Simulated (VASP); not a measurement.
# LiRh (P-6m2) in VASP: a series of runs

Runs on LiRh. Level: PBEsol. Tasks: single point.

Everything below comes from runs of VASP 6.6.1. Logs are shortened: lines on timing, memory, paths and dates and some standing lists are left out, and cuts for length are marked.

## (1) The cell of the first run

The structure is hexagonal, space group P-6m2 (No. 187). The conventional cell has a = 2.643 Å, b = 2.643 Å, c = 4.396 Å, α = 90.00°, β = 90.00°, γ = 120.00°. Li (site symmetry -6m2) has 6 Li at 2.64 Å and 6 Rh at 2.68 Å within 3.5 Å. Within 3.5 Å of Rh (site symmetry -6m2) lie 6 Rh at 2.64 Å and 6 Li at 2.68 Å.

## (2) Single point, PBEsol (13.30 Å³/atom)

Contents of INCAR:

```
SYSTEM = LiRh
PREC     = Accurate       ! precision mode
ENCUT    = 520            ! plane-wave cutoff, eV
EDIFF    = 1E-7           ! SCF threshold, eV
ISMEAR   = 0              ! smearing method
SIGMA    = 0.1            ! smearing width, eV
LREAL    = .False.        ! projectors in reciprocal space
LASPH    = .True.         ! aspherical terms in the spheres
NELM     = 100            ! most SCF steps
ALGO     = Fast           ! electronic algorithm
ISIF     = 2              ! what is computed and relaxed
LWAVE    = .False.        ! write WAVECAR
LCHARG   = .False.        ! write CHGCAR
GGA      = PS             ! functional
NBANDS   = 16             ! bands
```

Contents of KPOINTS:

```
Automatic mesh
0
Gamma
  18 18 10
  0 0 0
```

Contents of POSCAR:

```
LiRh
1.0
    2.6434420727      0.0000000000      0.0000000000
   -1.3217210363      2.2892879884      0.0000000000
    0.0000000000      0.0000000000      4.3960241300
Li Rh
1 1
Direct
    0.0000000000      0.0000000000      0.5000000000
    0.6666666667      0.3333333333      0.0000000000
```

Potentials or basis: VASP PAW PBE potentials, release 64 (Li_sv, Rh_pv).

Command:

```bash
> cat potpaw_PBE.64/Li_sv/POTCAR potpaw_PBE.64/Rh_pv/POTCAR > POTCAR
> mpirun -np 1 vasp_std > vasp.out
```

OUTCAR:

```text
SYSTEM = LiRh
   PREC = Accurate
   ENCUT = 520
   EDIFF = 1E-7
   ISMEAR = 0
   LREAL = .False.
   LASPH = .True.
   NELM = 100
   ISIF = 2
   GGA = PS

 ion  position               nearest neighbor table
   1  0.000  0.000  0.500-   2 2.68   2 2.68   2 2.68   2 2.68   2 2.68   2 2.68
   2  0.667  0.333  0.000-   1 2.68   1 2.68   1 2.68   1 2.68   1 2.68   1 2.68

  LATTYP: Found a hexagonal cell.
 ALAT       =     2.6434420727
 C/A-ratio  =     1.6629924201

  Lattice vectors:

 A1 = (   2.6434420727,   0.0000000000,   0.0000000000)
 A2 = (  -1.3217210363,   2.2892879884,   0.0000000000)
 A3 = (   0.0000000000,   0.0000000000,   4.3960241300)

Analysis of symmetry for initial positions (statically):
=====================================================================
 Subroutine PRICEL returns:
 Original cell was already a primitive cell.

 Routine SETGRP: Setting up the symmetry group for a
 hexagonal supercell.

 Subroutine GETGRP returns: Found 12 space group operations
 (whereof 12 operations were pure point group operations)
 out of a pool of 24 trial point group operations.

The static configuration has the point symmetry D_3h.

Analysis of symmetry for dynamics (positions and initial velocities):
=====================================================================
 Subroutine PRICEL returns:
 Original cell was already a primitive cell.

 Routine SETGRP: Setting up the symmetry group for a
 hexagonal supercell.

 Subroutine GETGRP returns: Found 12 space group operations
 (whereof 12 operations were pure point group operations)
 out of a pool of 24 trial point group operations.

The dynamic configuration has the point symmetry D_3h.

 Subroutine INISYM returns: Found 12 space group operations
 (whereof 12 operations are pure point group operations),
 and found     1 'primitive' translations

----------------------------------------------------------------------------------------

                                     Primitive cell

  volume of cell :      26.6030

  direct lattice vectors                    reciprocal lattice vectors
     2.643442073  0.000000000  0.000000000     0.378294652  0.218408519  0.000000000
    -1.321721036  2.289287988  0.000000000     0.000000000  0.436817039  0.000000000
     0.000000000  0.000000000  4.396024130     0.000000000  0.000000000  0.227478278

  length of vectors
     2.643442073  2.643442073  4.396024130     0.436817039  0.436817039  0.227478278

[... 81 lines left out ...]
   LREAL  =      F    real-space projection
   EDIFFG = 0.1E-05   stopping-criterion for IOM
   NSW    =      0    number of steps for IOM
   IBRION =     -1    ionic relax: 0-MD 1-quasi-New 2-CG
   NFREE  =      0    steps in history (QN), initial steepest desc. (CG)
   ISIF   =      2    stress and relaxation
   ISYM   =      2    0-nonsym 1-usesym 2-fastsym
   POTIM  = 0.5000    time-step for ionic-motion
   TEBEG  =    0.0;   TEEND  =   0.0 temperature during run
   PSTRESS=    0.0 pullay stress
   NELECT =      18.0000    total number of electrons
   NUPDOWN=      -1.0000    fix difference up-down
   EMIN   =  10.00;   EMAX   =-10.00  energy-range for DOS
   EFERMI =   0.00;   METHOD = LEGACY
   ISMEAR =     0;   SIGMA  =   0.10  broadening in eV -4-tet -1-fermi 0-gaus
   EFERMI_NEDOS =   21; number of points for ismear=-14 and -15
   IALGO  =     68    algorithm
   IMIX   =      4    mixing-type and parameters
     AMIX     =   0.40;   BMIX     =  1.00
     AMIX_MAG =   1.60;   BMIX_MAG =  1.00
  volume/ion in A,a.u.               =      13.30        89.76
  Fermi-wavevector in a.u.,A,eV,Ry     =   1.437217  2.715946 28.104081  2.065592
  Thomas-Fermi vector in A             =   2.556319
   LORBIT       =      0    0 simple, 1 ext, 2 COOP (PROOUT), +10 PAW based schemes
   GGA     = PS    functional components
   LHFCALC =     F    Hartree Fock is set to
   AEXX    =    0.0000 exact exchange contribution
   IVDW    =     0    specifies the selected vdW correction
   LEPSILON=     F    determine dielectric tensor
   LRPA    =     F    only Hartree local field effects (RPA)
 non-spin polarized calculation
 RMM-DIIS sequential band-by-band and
 Gauss-broadening in eV      SIGMA  =   0.10
  energy-cutoff  :      520.00
  volume of cell :       26.60
 maximum number of plane-waves:       756
 NGX is ok and might be reduce to    20
   NGX =  9   NGY =  9   NGZ = 17

 number of electron      18.0000004 magnetization

 Free energy of the ion-electron system (eV)
  ---------------------------------------------------
  ext. energy  EPLUGINS =         0.00000000
  ---------------------------------------------------
  free energy    TOTEN  =       -10.37300271 eV

  energy without entropy =      -10.36673341  energy(sigma->0) =      -10.36986806

 E-fermi :   6.4532     XC(G=0): -11.3582

 val. band max:        6.4492789247   @ k =   0.1111   0.1111   0.1000
 cond. band min:       6.4536075425   @ k =   0.1111   0.1111   0.0000
 fundamental gap:      0.0043286178
 Fermi energy:         6.4531558185

 k-point     1 :       0.0000    0.0000    0.0000
  band No.  band energies     occupation
      1     -39.2145      2.00000
      2     -39.2017      2.00000
      3     -39.2017      2.00000
      4     -38.1642      2.00000
      5       0.4649      2.00000
      6       2.8254      2.00000
[... 433 lines left out ...]
      3     -39.1183      2.00000
      4     -38.0974      2.00000
      5       1.9831      2.00000
      6       3.0543      2.00000
[... 8 lines left out ...]
     15      19.2721      0.00000
     16      21.6071      0.00000

 [... further k-points ...]

------------------------ aborting loop because EDIFF is reached ----------------------------------------

  FORCE on cell =-STRESS in cart. coord.  units (eV):
  Direction    XX          YY          ZZ          XY          YZ          ZX
  --------------------------------------------------------------------------------------
  -------------------------------------------------------------------------------------
  Total       -0.5400745     -0.5400745     -0.5223567     -0.0000000     -0.0000000      0.0000000
  in kB      -32.5262445    -32.5262445    -31.4591845     -0.0000000     -0.0000000      0.0000000
  external PRESSURE =     -32.1705579 kB  Pullay stress =       0.0000000 kB

 VOLUME and BASIS-vectors are now :
 -----------------------------------------------------------------------------
  energy-cutoff  :      520.00
  volume of cell :       26.60
      direct lattice vectors                 reciprocal lattice vectors
     2.643442073  0.000000000  0.000000000     0.378294652  0.218408519  0.000000000
    -1.321721036  2.289287988  0.000000000     0.000000000  0.436817039  0.000000000
     0.000000000  0.000000000  4.396024130     0.000000000  0.000000000  0.227478278

 POSITION                                       TOTAL-FORCE (eV/Angst)
 -----------------------------------------------------------------------------------
      0.00000      0.00000      2.19801        -0.000000      0.000000      0.000000
      1.32172      0.76310      0.00000         0.000000      0.000000      0.000000
 -----------------------------------------------------------------------------------
    total drift:                               -0.000000      0.000000      0.000000

  FREE ENERGIE OF THE ION-ELECTRON SYSTEM (eV)
  ---------------------------------------------------
  free  energy   TOTEN  =       -10.3730027138 eV

  energy  without entropy=      -10.3667334128  energy(sigma->0) =      -10.36986806
```

Wall time 86 s (1 thread of Intel Xeon Platinum 8559C (Emerald Rapids), shared host); peak memory 0.21 GiB.

What came out:

```yaml
Free_energy: -10.3730 eV
Band_gap_on_the_k_mesh: zero (bands 9 and 10 overlap by 1.81 eV)
```

Caveat: the cutoff is under 1.25 times the usual one of these potentials, so pressure, stress and relaxed cells hold a basis-set (Pulay) error; the PAW data sets were made with another functional, which shifts forces and pressure a little.

## (3) Single point, PBEsol (13.69 Å³/atom)

This run uses another cell than the first one, of 13.69 Å³/atom.

Contents of INCAR:

```
  ALGO = Normal
  EDIFF = 1E-6
  ENCUT = 520
  GGA = PS
  ISIF = 2
  ISMEAR = 0
  LASPH = True
  LCHARG = False
  LREAL = False
  LWAVE = False
  NBANDS = 16
  NELM = 80
  PREC = Accurate
  SIGMA = 0.1
```

Contents of KPOINTS:

```
k-points
0
Gamma
  18 18 10
```

Contents of POSCAR:

```
LiRh
1.0
    2.6610208093      0.0000000000      0.0000000000
   -1.3305104047      2.3045116208      0.0000000000
    0.0000000000      0.0000000000      4.4644890534
Li Rh
1 1
Direct
    0.0000000000      0.0000000000      0.5000000000
    0.6666666667      0.3333333333      0.0000000000
```

Potentials or basis: VASP PAW PBE potentials, release 64 (Li_sv, Rh_pv).

Command:

```bash
> cat potpaw_PBE.64/Li_sv/POTCAR potpaw_PBE.64/Rh_pv/POTCAR > POTCAR
> mpirun -np 1 vasp_std > vasp.out
```

Wall time 48 s (1 thread of Intel Xeon Platinum 8559C (Emerald Rapids), shared host); peak memory 0.21 GiB.

The run converged. Its results:

| Property | Result |
| --- | --- |
| Free energy | -10.3517 eV |
| Band gap on the k mesh | zero (bands 9 and 10 overlap by 1.74 eV) |

Levels at points of the mesh, in eV from the Fermi level:
```csv
k point,band 7,band 8,band 9,band 10,band 11,band 12
"(0.00, 0.00, 0.00)",-2.05,-2.05,0.29,0.29,0.52,6.93
"(0.50, 0.00, 0.00)",-1.85,-0.40,1.51,1.54,4.71,7.76
"(0.00, 0.00, 0.50)",-2.08,-2.04,-2.04,0.26,0.26,11.40
"(0.50, 0.00, 0.50)",-0.72,-0.47,1.51,1.78,2.36,8.12
```

Caveat: the cutoff is under 1.25 times the usual one of these potentials, so pressure, stress and relaxed cells hold a basis-set (Pulay) error; the PAW data sets were made with another functional, which shifts forces and pressure a little.
